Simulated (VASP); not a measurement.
# RbSrCl3 (Pm-3m) in VASP: a series of runs

RbSrCl3 is run at these levels: PBEsol; tasks: single point.

All numbers are computed with VASP 6.6.1; they aren't measurements. Logs are shortened: lines on timing, memory, paths and dates and some standing lists are left out, and cuts for length are marked.

### Step 1. The cell of the first run

It takes space group Pm-3m (No. 221, cubic). The conventional cell has a = 5.743 Å, b = 5.743 Å, c = 5.743 Å, α = 90.00°, β = 90.00°, γ = 90.00°. Within 5.3 Å of Rb (site symmetry m-3m) lie 12 Cl at 4.06 Å and 8 Sr at 4.97 Å. Sr (site symmetry m-3m) has 6 Cl at 2.87 Å within 3.8 Å. Cl (site symmetry 4/mmm) has 2 Sr at 2.87 Å within 3.8 Å.

### Step 2. Single point, PBEsol

The input, INCAR:

```
PREC     = Accurate       # precision mode
ENCUT    = 500            # plane-wave cutoff, eV
EDIFF    = 1E-6           # SCF threshold, eV
ISMEAR   = 0              # smearing method
SIGMA    = 0.01           # smearing width, eV
LREAL    = F              # projectors in reciprocal space
LASPH    = T              # aspherical terms in the spheres
NELM     = 120            # most SCF steps
ALGO     = Normal         # electronic algorithm
ISIF     = 2              # what is computed and relaxed
LWAVE    = F              # write WAVECAR
LCHARG   = T              # write CHGCAR
GGA      = PS             # functional
LELF     = T              # ELF
LVHAR    = T            
NBANDS   = 28             # bands
GGA_COMPAT= F
```

The input, KPOINTS:

```
regular mesh
0
Gamma
  4 4 4
```

The input, POSCAR:

```
RbSrCl3
1.0
    5.7433830275      0.0000000000      0.0000000000
    0.0000000000      5.7433830275      0.0000000000
    0.0000000000      0.0000000000      5.7433830275
Rb Sr Cl
1 1 3
Direct
    0.5000000000      0.5000000000      0.5000000000
    0.0000000000      0.0000000000      0.0000000000
    0.5000000000      0.0000000000      0.0000000000
    0.0000000000      0.5000000000      0.0000000000
    0.0000000000      0.0000000000      0.5000000000
```

Potentials or basis: VASP PAW PBE potentials, release 64 (Rb_sv, Sr_sv, Cl).

Launch:

```
cat potpaw_PBE.64/Rb_sv/POTCAR potpaw_PBE.64/Sr_sv/POTCAR potpaw_PBE.64/Cl/POTCAR > POTCAR
mpirun -np 1 vasp_std > vasp.out
```

OUTCAR:

```text
PREC = Accurate
   ENCUT = 500
   EDIFF = 1E-6
   ISMEAR = 0
   LREAL = F
   LASPH = T
   NELM = 120
   ISIF = 2
   GGA = PS

 ion  position               nearest neighbor table
   1  0.500  0.500  0.500-   3 4.06   4 4.06   5 4.06   3 4.06   4 4.06   3 4.06   5 4.06   3 4.06
                             4 4.06   5 4.06   4 4.06   5 4.06   2 4.97   2 4.97   2 4.97   2 4.97
   2  0.000  0.000  0.000-   3 2.87   4 2.87   5 2.87   5 2.87   4 2.87   3 2.87   1 4.97   1 4.97
                             1 4.97   1 4.97   1 4.97   1 4.97   1 4.97   1 4.97
   3  0.500  0.000  0.000-   2 2.87   2 2.87   1 4.06   1 4.06   1 4.06   1 4.06
   4  0.000  0.500  0.000-   2 2.87   2 2.87   1 4.06   1 4.06   1 4.06   1 4.06
   5  0.000  0.000  0.500-   2 2.87   2 2.87   1 4.06   1 4.06   1 4.06   1 4.06

  LATTYP: Found a simple cubic cell.
 ALAT       =     5.7433830275

  Lattice vectors:

 A1 = (   5.7433830275,   0.0000000000,   0.0000000000)
 A2 = (   0.0000000000,   5.7433830275,   0.0000000000)
 A3 = (   0.0000000000,   0.0000000000,   5.7433830275)

Analysis of symmetry for initial positions (statically):
=====================================================================
 Subroutine PRICEL returns:
 Original cell was already a primitive cell.

 Routine SETGRP: Setting up the symmetry group for a
 simple cubic supercell.

 Subroutine GETGRP returns: Found 48 space group operations
 (whereof 48 operations were pure point group operations)
 out of a pool of 48 trial point group operations.

The static configuration has the point symmetry O_h .

Analysis of symmetry for dynamics (positions and initial velocities):
=====================================================================
 Subroutine PRICEL returns:
 Original cell was already a primitive cell.

 Routine SETGRP: Setting up the symmetry group for a
 simple cubic supercell.

 Subroutine GETGRP returns: Found 48 space group operations
 (whereof 48 operations were pure point group operations)
 out of a pool of 48 trial point group operations.

The dynamic configuration has the point symmetry O_h .

 Subroutine INISYM returns: Found 48 space group operations
 (whereof 48 operations are pure point group operations),
 and found     1 'primitive' translations

----------------------------------------------------------------------------------------

                                     Primitive cell

  volume of cell :     189.4538

  direct lattice vectors                    reciprocal lattice vectors
[... 80 lines left out ...]
   EDIFFG = 0.1E-04   stopping-criterion for IOM
   NSW    =      0    number of steps for IOM
   IBRION =     -1    ionic relax: 0-MD 1-quasi-New 2-CG
   NFREE  =      0    steps in history (QN), initial steepest desc. (CG)
   ISIF   =      2    stress and relaxation
   ISYM   =      2    0-nonsym 1-usesym 2-fastsym
   POTIM  = 0.5000    time-step for ionic-motion
   TEBEG  =    0.0;   TEEND  =   0.0 temperature during run
   PSTRESS=    0.0 pullay stress
   NELECT =      40.0000    total number of electrons
   NUPDOWN=      -1.0000    fix difference up-down
   EMIN   =  10.00;   EMAX   =-10.00  energy-range for DOS
   EFERMI =   0.00;   METHOD = LEGACY
   ISMEAR =     0;   SIGMA  =   0.01  broadening in eV -4-tet -1-fermi 0-gaus
   EFERMI_NEDOS =   21; number of points for ismear=-14 and -15
   IALGO  =     38    algorithm
   IMIX   =      4    mixing-type and parameters
     AMIX     =   0.40;   BMIX     =  1.00
     AMIX_MAG =   1.60;   BMIX_MAG =  1.00
  volume/ion in A,a.u.               =      37.89       255.70
  Fermi-wavevector in a.u.,A,eV,Ry     =   0.974826  1.842154 12.929419  0.950285
  Thomas-Fermi vector in A             =   2.105317
   LORBIT       =      0    0 simple, 1 ext, 2 COOP (PROOUT), +10 PAW based schemes
   GGA     = PS    functional components
   LHFCALC =     F    Hartree Fock is set to
   AEXX    =    0.0000 exact exchange contribution
   IVDW    =     0    specifies the selected vdW correction
   LEPSILON=     F    determine dielectric tensor
   LRPA    =     F    only Hartree local field effects (RPA)
 non-spin polarized calculation
 Gauss-broadening in eV      SIGMA  =   0.01
  energy-cutoff  :      500.00
  volume of cell :      189.45
 maximum number of plane-waves:      4839
 NGX is ok and might be reduce to    42
   NGX = 21   NGY = 21   NGZ = 21

 number of electron      40.0000015 magnetization

 Free energy of the ion-electron system (eV)
  ---------------------------------------------------
  ext. energy  EPLUGINS =         0.00000000
  ---------------------------------------------------
  free energy    TOTEN  =       -19.87352712 eV

  energy without entropy =      -19.87352712  energy(sigma->0) =      -19.87352712

 E-fermi :  -1.7386     XC(G=0):  -7.2151

 val. band max:       -1.8255105038   @ k =   0.5000   0.5000   0.5000
 cond. band min:       2.6421944036   @ k =   0.0000   0.0000   0.0000
 fundamental gap:      4.4677049074
 Fermi energy:        -1.7386469430

 k-point     1 :       0.0000    0.0000    0.0000
  band No.  band energies     occupation
      1     -34.1168      2.00000
      2     -26.7885      2.00000
      3     -16.2292      2.00000
      4     -16.2292      2.00000
      5     -16.2292      2.00000
      6     -14.2852      2.00000
[... 299 lines left out ...]
     27       6.3191      0.00000
     28       7.5629      0.00000

------------------------ aborting loop because EDIFF is reached ----------------------------------------

  FORCE on cell =-STRESS in cart. coord.  units (eV):
  Direction    XX          YY          ZZ          XY          YZ          ZX
  --------------------------------------------------------------------------------------
  -------------------------------------------------------------------------------------
  Total       -1.6995891     -1.6995891     -1.6995891      0.0000000      0.0000000     -0.0000000
  in kB      -14.3731239    -14.3731239    -14.3731239      0.0000000      0.0000000     -0.0000000
  external PRESSURE =     -14.3731239 kB  Pullay stress =       0.0000000 kB

 VOLUME and BASIS-vectors are now :
 -----------------------------------------------------------------------------
  energy-cutoff  :      500.00
  volume of cell :      189.45
      direct lattice vectors                 reciprocal lattice vectors
     5.743383028  0.000000000  0.000000000     0.174113409  0.000000000  0.000000000
     0.000000000  5.743383028  0.000000000     0.000000000  0.174113409  0.000000000
     0.000000000  0.000000000  5.743383028     0.000000000  0.000000000  0.174113409

 POSITION                                       TOTAL-FORCE (eV/Angst)
 -----------------------------------------------------------------------------------
      2.87169      2.87169      2.87169         0.000000      0.000000      0.000000
      0.00000      0.00000      0.00000         0.000000      0.000000      0.000000
      2.87169      0.00000      0.00000         0.000000      0.000000      0.000000
      0.00000      2.87169      0.00000         0.000000      0.000000      0.000000
      0.00000      0.00000      2.87169         0.000000      0.000000      0.000000
 -----------------------------------------------------------------------------------
    total drift:                                0.000000      0.000000     -0.000000

  FREE ENERGIE OF THE ION-ELECTRON SYSTEM (eV)
  ---------------------------------------------------
  free  energy   TOTEN  =       -19.8735271189 eV

  energy  without entropy=      -19.8735271189  energy(sigma->0) =      -19.87352712
```

OSZICAR:

```text
N       E                     dE             d eps       ncg     rms          rms(c)
DAV:   1     0.266692681663E+03    0.26669E+03   -0.17067E+04   560   0.119E+03
DAV:   2     0.365137894803E+01   -0.26304E+03   -0.25668E+03   716   0.240E+02
DAV:   3    -0.197658959858E+02   -0.23417E+02   -0.23352E+02   752   0.734E+01
DAV:   4    -0.205754170354E+02   -0.80952E+00   -0.80827E+00   960   0.121E+01
DAV:   5    -0.205980402193E+02   -0.22623E-01   -0.22620E-01   764   0.171E+00    0.170E+01
DAV:   6    -0.199678929892E+02    0.63015E+00   -0.12516E+00   684   0.445E+00    0.109E+01
DAV:   7    -0.198856018097E+02    0.82291E-01   -0.71798E-01   800   0.358E+00    0.195E+00
DAV:   8    -0.198736074815E+02    0.11994E-01   -0.95976E-02   740   0.133E+00    0.455E-01
DAV:   9    -0.198733301394E+02    0.27734E-03   -0.50688E-03   764   0.347E-01    0.190E-01
DAV:  10    -0.198733966406E+02   -0.66501E-04   -0.55671E-03   732   0.357E-01    0.118E-01
DAV:  11    -0.198734903092E+02   -0.93669E-04   -0.40760E-04   816   0.825E-02    0.459E-02
DAV:  12    -0.198735213553E+02   -0.31046E-04   -0.36784E-05   696   0.307E-02    0.123E-02
DAV:  13    -0.198735266031E+02   -0.52479E-05   -0.53879E-06   628   0.112E-02    0.570E-03
DAV:  14    -0.198735271189E+02   -0.51573E-06   -0.98015E-07   544   0.536E-03
   1 F= -.19873527E+02 E0= -.19873527E+02  d E =-.451540E-36
```

It used 61 s of CPU time on 1 thread of Intel(R) Xeon(R) Processor (Emerald Rapids), with other jobs on the host.

Results:

| Property | Result |
| --- | --- |
| Free energy | -19.8735 eV |
| Pressure | -1.4 GPa |
| Band gap on the k mesh | 4.47 eV (least direct gap 4.68 eV) |

Caveat: the PAW data sets were made with another functional, which shifts forces and pressure a little. A k mesh can miss the band edges.

### Step 3. Single point, PBEsol

This run uses another cell than the first one, of 39.74 Å³/atom.

The input, INCAR:

```
SYSTEM = RbSrCl3
  PREC = Accurate
  ENCUT = 500
  EDIFF = 1E-6
  ISMEAR = 0
  SIGMA = 0.01
  LREAL = .False.
  LASPH = .True.
  NELM = 120
  ALGO = Normal
  ISIF = 2
  LWAVE = .False.
  LCHARG = .False.
  GGA = PS
  NBANDS = 28
  GGA_COMPAT = .False.
```

The input, KPOINTS:

```
Automatic mesh
0
Gamma
  4 4 4
  0 0 0
```

Edit POSCAR of step 2 so:

```diff
@@ -2,5 +2,5 @@
 1.0
-    5.7433830275      0.0000000000      0.0000000000
-    0.0000000000      5.7433830275      0.0000000000
-    0.0000000000      0.0000000000      5.7433830275
+    5.8352927197      0.0000000000      0.0000000000
+    0.0000000000      5.8352927197      0.0000000000
+    0.0000000000      0.0000000000      5.8352927197
 Rb Sr Cl
```

Potentials or basis: VASP PAW PBE potentials, release 64 (Rb_sv, Sr_sv, Cl).

Launch:

```
cat potpaw_PBE.64/Rb_sv/POTCAR potpaw_PBE.64/Sr_sv/POTCAR potpaw_PBE.64/Cl/POTCAR > POTCAR
mpirun -np 1 vasp_std > vasp.out
```

OUTCAR:

```text
SYSTEM = RbSrCl3
   PREC = Accurate
   ENCUT = 500
   EDIFF = 1E-6
   ISMEAR = 0
   LREAL = .False.
   LASPH = .True.
   NELM = 120
   ISIF = 2
   GGA = PS

 ion  position               nearest neighbor table
   1  0.500  0.500  0.500-   3 4.13   4 4.13   5 4.13   3 4.13   4 4.13   3 4.13   5 4.13   3 4.13
                             4 4.13   5 4.13   4 4.13   5 4.13   2 5.05   2 5.05   2 5.05   2 5.05
   2  0.000  0.000  0.000-   3 2.92   4 2.92   5 2.92   5 2.92   4 2.92   3 2.92   1 5.05   1 5.05
                             1 5.05   1 5.05   1 5.05   1 5.05   1 5.05   1 5.05
   3  0.500  0.000  0.000-   2 2.92   2 2.92   1 4.13   1 4.13   1 4.13   1 4.13
   4  0.000  0.500  0.000-   2 2.92   2 2.92   1 4.13   1 4.13   1 4.13   1 4.13
   5  0.000  0.000  0.500-   2 2.92   2 2.92   1 4.13   1 4.13   1 4.13   1 4.13

  LATTYP: Found a simple cubic cell.
 ALAT       =     5.8352927197

  Lattice vectors:

 A1 = (   5.8352927197,   0.0000000000,   0.0000000000)
 A2 = (   0.0000000000,   5.8352927197,   0.0000000000)
 A3 = (   0.0000000000,   0.0000000000,   5.8352927197)

Analysis of symmetry for initial positions (statically):
=====================================================================
[... 167 lines left out ...]
 cond. band min:       2.3734748530   @ k =   0.0000   0.0000   0.0000
 fundamental gap:      4.3743912345
 Fermi energy:        -1.8786052981

 k-point     1 :       0.0000    0.0000    0.0000
  band No.  band energies     occupation
      1     -34.5078      2.00000
      2     -27.0713      2.00000
      3     -16.5838      2.00000
      4     -16.5838      2.00000
      5     -16.5838      2.00000
      6     -14.3971      2.00000
[... 299 lines left out ...]
     27       5.9103      0.00000
     28       7.3469      0.00000

------------------------ aborting loop because EDIFF is reached ----------------------------------------

  FORCE on cell =-STRESS in cart. coord.  units (eV):
  Direction    XX          YY          ZZ          XY          YZ          ZX
  --------------------------------------------------------------------------------------
  -------------------------------------------------------------------------------------
  Total       -2.6015836     -2.6015836     -2.6015836      0.0000000      0.0000000     -0.0000000
  in kB      -20.9778236    -20.9778236    -20.9778236      0.0000000      0.0000000     -0.0000000
  external PRESSURE =     -20.9778236 kB  Pullay stress =       0.0000000 kB

 VOLUME and BASIS-vectors are now :
 -----------------------------------------------------------------------------
  energy-cutoff  :      500.00
  volume of cell :      198.70
      direct lattice vectors                 reciprocal lattice vectors
     5.835292720  0.000000000  0.000000000     0.171371009  0.000000000  0.000000000
     0.000000000  5.835292720  0.000000000     0.000000000  0.171371009  0.000000000
     0.000000000  0.000000000  5.835292720     0.000000000  0.000000000  0.171371009

 POSITION                                       TOTAL-FORCE (eV/Angst)
 -----------------------------------------------------------------------------------
      2.91765      2.91765      2.91765         0.000000      0.000000      0.000000
      0.00000      0.00000      0.00000         0.000000      0.000000      0.000000
      2.91765      0.00000      0.00000         0.000000      0.000000      0.000000
      0.00000      2.91765      0.00000         0.000000      0.000000      0.000000
      0.00000      0.00000      2.91765         0.000000      0.000000      0.000000
 -----------------------------------------------------------------------------------
    total drift:                                0.000000     -0.000000      0.000000

  FREE ENERGIE OF THE ION-ELECTRON SYSTEM (eV)
  ---------------------------------------------------
  free  energy   TOTEN  =       -19.7729238550 eV

  energy  without entropy=      -19.7729238550  energy(sigma->0) =      -19.77292385
```

OSZICAR:

```text
N       E                     dE             d eps       ncg     rms          rms(c)
DAV:   1     0.277102389897E+03    0.27710E+03   -0.17129E+04   560   0.118E+03
DAV:   2     0.668621983822E+01   -0.27042E+03   -0.26015E+03   720   0.243E+02
DAV:   3    -0.197111640565E+02   -0.26397E+02   -0.26314E+02   748   0.775E+01
DAV:   4    -0.205031338670E+02   -0.79197E+00   -0.79055E+00   936   0.125E+01
DAV:   5    -0.205235324225E+02   -0.20399E-01   -0.20397E-01   772   0.159E+00    0.152E+01
DAV:   6    -0.198598892349E+02    0.66364E+00   -0.13486E+00   660   0.452E+00    0.986E+00
DAV:   7    -0.197823485377E+02    0.77541E-01   -0.69754E-01   788   0.349E+00    0.215E+00
DAV:   8    -0.197729484699E+02    0.94001E-02   -0.94272E-02   752   0.131E+00    0.415E-01
DAV:   9    -0.197726509104E+02    0.29756E-03   -0.59029E-03   748   0.357E-01    0.176E-01
DAV:  10    -0.197728111740E+02   -0.16026E-03   -0.52057E-03   720   0.348E-01    0.894E-02
DAV:  11    -0.197728900921E+02   -0.78918E-04   -0.41652E-04   828   0.835E-02    0.498E-02
DAV:  12    -0.197729188093E+02   -0.28717E-04   -0.36231E-05   688   0.300E-02    0.994E-03
DAV:  13    -0.197729231841E+02   -0.43749E-05   -0.54341E-06   688   0.108E-02    0.607E-03
DAV:  14    -0.197729238550E+02   -0.67080E-06   -0.13000E-06   512   0.609E-03
   1 F= -.19772924E+02 E0= -.19772924E+02  d E =-.283226E-68
```

It took 66 s on 1 thread of Intel Xeon 8481C, shared host; peak memory 0.34 GiB.

What came out:

| Property | Result |
| --- | --- |
| Free energy | -19.7729 eV |
| Pressure | -2.1 GPa |
| Band gap on the k mesh | 4.37 eV (least direct gap 4.59 eV) |

Caveat: the PAW data sets were made with another functional, which shifts forces and pressure a little.

### Step 4. Single point, PBEsol

This run uses another cell than the first one, of 40.66 Å³/atom.

The input, INCAR:

```
SYSTEM = RbSrCl3
ALGO = Normal
EDIFF = 1E-6
ENCUT = 500
GGA = PS
GGA_COMPAT = .FALSE.
ISIF = 2
ISMEAR = 0
LASPH = .TRUE.
LCHARG = .TRUE.
LELF = .TRUE.
LREAL = .FALSE.
LVHAR = .TRUE.
LWAVE = .FALSE.
NBANDS = 28
NELM = 120
PREC = Accurate
SIGMA = 0.01
```

The input, KPOINTS:

```
k-points
0
G
  4 4 4
  0 0 0
```

Edit POSCAR of step 3 so:

```diff
@@ -2,5 +2,5 @@
 1.0
-    5.8352927197      0.0000000000      0.0000000000
-    0.0000000000      5.8352927197      0.0000000000
-    0.0000000000      0.0000000000      5.8352927197
+    5.8801813508      0.0000000000      0.0000000000
+    0.0000000000      5.8801813508      0.0000000000
+    0.0000000000      0.0000000000      5.8801813508
 Rb Sr Cl
```

Launch:

```
cat potpaw_PBE.64/Rb_sv/POTCAR potpaw_PBE.64/Sr_sv/POTCAR potpaw_PBE.64/Cl/POTCAR > POTCAR
mpirun -np 1 vasp_std > vasp.out
```

It took 54 s on 1 thread of Intel Xeon 8481C, shared host; peak memory 0.34 GiB.

It converged, with:

```yaml
Free_energy: -19.7096 eV
Pressure: -2.4 GPa
Band_gap_on_the_k_mesh: 4.33 eV (least direct gap 4.55 eV)
```

Levels at points of the mesh, in eV from the valence-band top:
```tsv
k point	band 16	band 17	band 18	band 19	band 20	band 21	band 22	band 23	band 24	band 25
(0.00, 0.00, 0.00)	-0.33	-0.33	-0.22	-0.22	-0.22	4.33	5.91	5.91	5.91	6.74
(0.50, 0.00, 0.00)	-0.53	-0.53	-0.41	-0.27	-0.27	5.87	6.03	6.11	6.87	6.87
(0.50, 0.50, 0.00)	-0.55	-0.55	-0.50	-0.50	-0.01	6.60	6.90	6.90	6.90	7.37
(0.50, 0.50, 0.50)	-1.04	-1.04	0.00	0.00	0.00	6.17	6.90	6.90	6.90	7.80
```

Caveat: the PAW data sets were made with another functional, which shifts forces and pressure a little.

### Step 5. The runs side by side

```csv
cell,gap on the mesh (eV),pressure (GPa)
"a = 5.743 Å, 5 atoms",4.47,-1.4
"a = 5.835 Å, 5 atoms",4.37,-2.1
"a = 5.880 Å, 5 atoms",4.33,-2.4
```

Alike in all rows: task single point; level PBEsol; potentials or basis VASP PAW PBE potentials, release 64 (Rb_sv, Sr_sv, Cl); no spin polarisation; k mesh 4 × 4 × 4; cutoff (eV) 500; smearing gaussian 0.01 eV.

Caveats: the PAW data sets were made with another functional, which shifts forces and pressure a little.

Absolute energies hang on the potentials; compare differences alone.
